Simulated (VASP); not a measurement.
# Y2H2C (P-3m1) in VASP: single point with PBEsol

Aim: the single point of Y2H2C with PBEsol.

Program: VASP 6.6.1. These are calculated values, not measurements. Logs are shortened: lines on timing, memory, paths and dates and some standing lists are left out, and cuts for length are marked.

**1. The cell of the first run**

The structure is trigonal, space group P-3m1 (No. 164). The conventional cell has a = 3.656 Å, b = 3.656 Å, c = 5.997 Å, α = 90.00°, β = 90.00°, γ = 120.00°. Y (site symmetry 3m) has 4 H at 2.28 to 2.33 Å and 3 C at 2.51 Å within 3.0 Å. H (site symmetry 3m) has 4 Y at 2.28 to 2.33 Å and 3 H at 2.47 Å within 3.0 Å. Within 3.3 Å of C (site symmetry -3m) lie 6 Y at 2.51 Å and 6 H at 3.16 Å.

**2. Single point, PBEsol**

Contents of INCAR:

```
SYSTEM = Y2H2C
PREC = Accurate ; ENCUT = 520
EDIFF = 1E-6 ; ISMEAR = 1
SIGMA = 0.1 ; LREAL = .False.
LASPH = .True. ; NELM = 100
ALGO = Normal ; ISIF = 2
LWAVE = .False. ; LCHARG = .False.
GGA = PS ; NBANDS = 22
```

Contents of KPOINTS:

```
Automatic mesh
0
Gamma
  7 7 4
  0 0 0
```

Contents of POSCAR:

```
Y2H2C
1.0
    3.6556000000      0.0000000000      0.0000000000
   -1.8278000000      3.1658420000      0.0000000000
    0.0000000000      0.0000000000      5.9973000000
Y H C
2 2 1
Direct
    0.3333330000      0.6666670000      0.2265000000
    0.6666670000      0.3333330000      0.7735000000
    0.3333330000      0.6666670000      0.6070000000
    0.6666670000      0.3333330000      0.3930000000
    0.0000000000      0.0000000000      0.0000000000
```

Potentials or basis: VASP PAW PBE potentials, release 64 (Y_sv, H, C).

Launch:

```
$ cat potpaw_PBE.64/Y_sv/POTCAR potpaw_PBE.64/H/POTCAR potpaw_PBE.64/C/POTCAR > POTCAR
$ mpirun -np 1 vasp_std > vasp.out
```

OUTCAR:

```text
SYSTEM = Y2H2C
   PREC = Accurate
   ENCUT = 520
   EDIFF = 1E-6
   ISMEAR = 1
   LREAL = .False.
   LASPH = .True.
   NELM = 100
   ISIF = 2
   GGA = PS

 ion  position               nearest neighbor table
   1  0.333  0.667  0.227-   3 2.28   4 2.33   4 2.33   4 2.33   5 2.51   5 2.51   5 2.51   2 3.44
                             2 3.44   2 3.44   2 3.90   2 3.90   2 3.90
   2  0.667  0.333  0.773-   4 2.28   3 2.33   3 2.33   3 2.33   5 2.51   5 2.51   5 2.51   1 3.44
                             1 3.44   1 3.44   1 3.90   1 3.90   1 3.90
   3  0.333  0.667  0.607-   1 2.28   2 2.33   2 2.33   2 2.33
   4  0.667  0.333  0.393-   2 2.28   1 2.33   1 2.33   1 2.33
   5  0.000  0.000  0.000-   1 2.51   2 2.51   1 2.51   2 2.51   2 2.51   1 2.51

  LATTYP: Found a hexagonal cell.
 ALAT       =     3.6556000000
 C/A-ratio  =     1.6405788379

  Lattice vectors:

 A1 = (   3.6556000000,   0.0000000000,   0.0000000000)
 A2 = (  -1.8278000000,   3.1658420000,   0.0000000000)
 A3 = (   0.0000000000,   0.0000000000,   5.9973000000)

Analysis of symmetry for initial positions (statically):
=====================================================================
 Subroutine PRICEL returns:
 Original cell was already a primitive cell.

 Routine SETGRP: Setting up the symmetry group for a
 hexagonal supercell.

 Subroutine GETGRP returns: Found 12 space group operations
 (whereof 12 operations were pure point group operations)
 out of a pool of 24 trial point group operations.

The static configuration has the point symmetry D_3d.

Analysis of symmetry for dynamics (positions and initial velocities):
=====================================================================
 Subroutine PRICEL returns:
 Original cell was already a primitive cell.

 Routine SETGRP: Setting up the symmetry group for a
 hexagonal supercell.

 Subroutine GETGRP returns: Found 12 space group operations
 (whereof 12 operations were pure point group operations)
 out of a pool of 24 trial point group operations.

The dynamic configuration has the point symmetry D_3d.

 Subroutine INISYM returns: Found 12 space group operations
 (whereof 12 operations are pure point group operations),
 and found     1 'primitive' translations

----------------------------------------------------------------------------------------

                                     Primitive cell

  volume of cell :      69.4071

  direct lattice vectors                    reciprocal lattice vectors
     3.655600000  0.000000000  0.000000000     0.273552905  0.157935867  0.000000000
    -1.827800000  3.165842000  0.000000000     0.000000000  0.315871733  0.000000000
     0.000000000  0.000000000  5.997300000     0.000000000  0.000000000  0.166741700

  length of vectors
     3.655600000  3.655599596  5.997300000     0.315871698  0.315871733  0.166741700

  position of ions in fractional coordinates (direct lattice)
     0.333333000  0.666667000  0.226500000
     0.666667000  0.333333000  0.773500000
     0.333333000  0.666667000  0.607000000
     0.666667000  0.333333000  0.393000000
     0.000000000  0.000000000  0.000000000

  ion indices of the primitive-cell ions
   primitive index   ion index
                 1           1
                 2           2
                 3           3
                 4           4
                 5           5

----------------------------------------------------------------------------------------

 KPOINTS: Automatic mesh

Automatic generation of k-mesh.
 Grid dimensions read from file:
 generate k-points for:    7    7    4

 Generating k-lattice:

  Cartesian coordinates                     Fractional coordinates (reciprocal lattice)
     0.039078986  0.022562267  0.000000000     0.142857143 -0.000000000  0.000000000
     0.000000000  0.045124533  0.000000000     0.000000000  0.142857143  0.000000000
     0.000000000  0.000000000  0.041685425     0.000000000  0.000000000  0.250000000

  Length of vectors
     0.045124528  0.045124533  0.041685425

  Shift w.r.t. Gamma in fractional coordinates (k-lattice)
     0.000000000  0.000000000  0.000000000

 Subroutine IBZKPT returns following result:
 ===========================================

 Found     28 irreducible k-points:

 Following reciprocal coordinates:
            Coordinates               Weight
  0.000000  0.000000  0.000000      1.000000
  0.142857  0.000000  0.000000      6.000000
  0.285714  0.000000  0.000000      6.000000
  0.428571  0.000000  0.000000      6.000000
  0.142857  0.142857  0.000000      6.000000
  0.285714  0.142857  0.000000     12.000000
[... 16 lines left out ...]
  0.285714  0.000000  0.500000      6.000000
  0.428571  0.000000  0.500000      6.000000
 [... further k-points ...]
   k-points           NKPTS =     28   k-points in BZ     NKDIM =     28   number of bands    NBANDS=     22
   number of dos      NEDOS =    301   number of ions     NIONS =      5
   total plane-waves  NPLWV =  37632
   dimension x,y,z NGX =    28 NGY =   28 NGZ =   48
   dimension x,y,z NGXF=    56 NGYF=   56 NGZF=   96
   ions per type =               2   2   1
   NGX,Y,Z   is equivalent  to a cutoff of  12.73, 12.73, 13.31 a.u.
   NGXF,Y,Z  is equivalent  to a cutoff of  25.47, 25.47, 26.61 a.u.
 SYSTEM =  Y2H2C
   PREC   = accura    normal or accurate (medium, high low for compatibility)
   ISTART =      0    job   : 0-new  1-cont  2-samecut
   ICHARG =      2    charge: 1-file 2-atom 10-const
   ISPIN  =      1    spin polarized calculation?
   LNONCOLLINEAR =      F non collinear calculations
   LSORBIT =      F    spin-orbit coupling
   LASPH  =      T    aspherical Exc in radial PAW
   ENCUT  =  520.0 eV  38.22 Ry    6.18 a.u.   6.80  6.80 11.15*2*pi/ulx,y,z
   NELM   =    100;   NELMIN=  2; NELMDL= -5     # of ELM steps
   EDIFF  = 0.1E-05   stopping-criterion for ELM
   LREAL  =      F    real-space projection
   EDIFFG = 0.1E-04   stopping-criterion for IOM
   NSW    =      0    number of steps for IOM
   IBRION =     -1    ionic relax: 0-MD 1-quasi-New 2-CG
   NFREE  =      0    steps in history (QN), initial steepest desc. (CG)
   ISIF   =      2    stress and relaxation
   ISYM   =      2    0-nonsym 1-usesym 2-fastsym
   POTIM  = 0.5000    time-step for ionic-motion
   TEBEG  =    0.0;   TEEND  =   0.0 temperature during run
   PSTRESS=    0.0 pullay stress
   NELECT =      28.0000    total number of electrons
   NUPDOWN=      -1.0000    fix difference up-down
   EMIN   =  10.00;   EMAX   =-10.00  energy-range for DOS
   EFERMI =   0.00;   METHOD = LEGACY
   ISMEAR =     1;   SIGMA  =   0.10  broadening in eV -4-tet -1-fermi 0-gaus
   EFERMI_NEDOS =   21; number of points for ismear=-14 and -15
   IALGO  =     38    algorithm
   IMIX   =      4    mixing-type and parameters
     AMIX     =   0.40;   BMIX     =  1.00
     AMIX_MAG =   1.60;   BMIX_MAG =  1.00
  volume/ion in A,a.u.               =      13.88        93.68
  Fermi-wavevector in a.u.,A,eV,Ry     =   1.209650  2.285906 19.908757  1.463252
  Thomas-Fermi vector in A             =   2.345221
   LORBIT       =      0    0 simple, 1 ext, 2 COOP (PROOUT), +10 PAW based schemes
   GGA     = PS    functional components
   LHFCALC =     F    Hartree Fock is set to
   AEXX    =    0.0000 exact exchange contribution
   IVDW    =     0    specifies the selected vdW correction
   LEPSILON=     F    determine dielectric tensor
   LRPA    =     F    only Hartree local field effects (RPA)
 non-spin polarized calculation
 Methfessel and Paxton  Order N= 1 SIGMA  =   0.10
  energy-cutoff  :      520.00
  volume of cell :       69.41
 maximum number of plane-waves:      1882
 NGX is ok and might be reduce to    28
   NGX = 13   NGY = 13   NGZ = 23

 number of electron      28.0000000 magnetization

 Free energy of the ion-electron system (eV)
  ---------------------------------------------------
  ext. energy  EPLUGINS =         0.00000000
  ---------------------------------------------------
  free energy    TOTEN  =       -32.76710451 eV

  energy without entropy =      -32.76584211  energy(sigma->0) =      -32.76668371

 E-fermi :   2.8509     XC(G=0): -10.3271

 val. band max:        2.8171988360   @ k =   0.1429   0.0000   0.0000
 cond. band min:       2.8684497980   @ k =   0.4286   0.1429   0.0000
 fundamental gap:      0.0512509621
 Fermi energy:         2.8508510117

 k-point     1 :       0.0000    0.0000    0.0000
  band No.  band energies     occupation
      1     -38.3849      2.00000
      2     -38.3130      2.00000
      3     -18.8192      2.00000
      4     -18.2578      2.00000
      5     -18.2578      2.00000
      6     -18.1829      2.00000
[... 14 lines left out ...]
     21       7.4602      0.00000
     22       8.7009      0.00000

 k-point     2 :       0.1429    0.0000    0.0000
  band No.  band energies     occupation
      1     -38.3745      2.00000
      2     -38.3089      2.00000
      3     -18.7804      2.00000
      4     -18.3543      2.00000
      5     -18.2876      2.00000
      6     -18.2669      2.00000
[... 14 lines left out ...]
     21       8.1728      0.00000
     22       9.3006      0.00000

 k-point     3 :       0.2857    0.0000    0.0000
  band No.  band energies     occupation
      1     -38.3495      2.00000
      2     -38.3010      2.00000
      3     -18.6946      2.00000
      4     -18.5538      2.00000
      5     -18.4330      2.00000
      6     -18.3475      2.00000
[... 14 lines left out ...]
     21       8.9776      0.00000
     22       9.5334      0.00000
[... 476 lines left out ...]
 k-point    23 :       0.2857    0.0000    0.5000
  band No.  band energies     occupation
      1     -38.3400      2.00000
      2     -38.3105      2.00000
      3     -18.6785      2.00000
      4     -18.5968      2.00000
      5     -18.3513      2.00000
      6     -18.3230      2.00000
[... 14 lines left out ...]
     21       8.7464      0.00000
     22       9.3381      0.00000

 k-point    24 :       0.4286    0.0000    0.5000
  band No.  band energies     occupation
      1     -38.3205      2.00000
      2     -38.3035      2.00000
      3     -18.7855      2.00000
      4     -18.7130      2.00000
      5     -18.3639      2.00000
      6     -18.3532      2.00000
[... 14 lines left out ...]
     21       8.8825      0.00000
     22       9.9883      0.00000

 [... further k-points ...]

------------------------ aborting loop because EDIFF is reached ----------------------------------------

  FORCE on cell =-STRESS in cart. coord.  units (eV):
  Direction    XX          YY          ZZ          XY          YZ          ZX
  --------------------------------------------------------------------------------------
  -------------------------------------------------------------------------------------
  Total       -1.1562083     -1.1562080     -1.2397205      0.0000000     -0.0000000      0.0000000
  in kB      -26.6896577    -26.6896498    -28.6174345      0.0000000     -0.0000000      0.0000000
  external PRESSURE =     -27.3322473 kB  Pullay stress =       0.0000000 kB

 VOLUME and BASIS-vectors are now :
 -----------------------------------------------------------------------------
  energy-cutoff  :      520.00
  volume of cell :       69.41
      direct lattice vectors                 reciprocal lattice vectors
     3.655600000  0.000000000  0.000000000     0.273552905  0.157935867  0.000000000
    -1.827800000  3.165842000  0.000000000     0.000000000  0.315871733  0.000000000
     0.000000000  0.000000000  5.997300000     0.000000000  0.000000000  0.166741700

 POSITION                                       TOTAL-FORCE (eV/Angst)
 -----------------------------------------------------------------------------------
     -0.00000      2.11056      1.35839        -0.000000      0.000000     -0.231884
      1.82780      1.05528      4.63891         0.000000     -0.000000      0.231884
     -0.00000      2.11056      3.64036        -0.000000     -0.000000      0.097183
      1.82780      1.05528      2.35694        -0.000000      0.000000     -0.097183
      0.00000      0.00000      0.00000        -0.000000      0.000000      0.000000
 -----------------------------------------------------------------------------------
    total drift:                               -0.000000      0.000000      0.000000

  FREE ENERGIE OF THE ION-ELECTRON SYSTEM (eV)
  ---------------------------------------------------
  free  energy   TOTEN  =       -32.7671045056 eV

  energy  without entropy=      -32.7658421135  energy(sigma->0) =      -32.76668371
```

Run time: 55 s. Hardware: 1 thread of AMD EPYC 7R43 (Zen 3), shared host; peak memory 0.18 GiB.

Results:

```yaml
Free_energy: -32.7671 eV
Pressure: -2.7 GPa
Largest_force: 0.232 eV/Å
Band_gap_on_the_k_mesh: zero (bands 14 and 15 overlap by 0.89 eV)
```

Forces on the atoms (eV/Å):
```
Y    0.000  0.000 -0.232
Y    0.000  0.000  0.232
H    0.000  0.000  0.097
H    0.000  0.000 -0.097
C    0.000  0.000  0.000
```

Levels at points of the mesh, in eV from the Fermi level:
| k point | band 10 | band 11 | band 12 | band 13 | band 14 | band 15 | band 16 | band 17 | band 18 | band 19 |
| --- | --- | --- | --- | --- | --- | --- | --- | --- | --- | --- |
| (0.00, 0.00, 0.00) | -4.82 | -3.99 | -0.53 | -0.53 | 0.91 | 2.59 | 2.99 | 2.99 | 3.61 | 3.61 |
| (0.00, 0.00, 0.50) | -5.86 | -2.27 | -1.31 | -0.62 | -0.62 | 2.58 | 2.58 | 4.33 | 4.45 | 4.73 |

Caveat: the PAW data sets were made with another functional, which shifts forces and pressure a little.
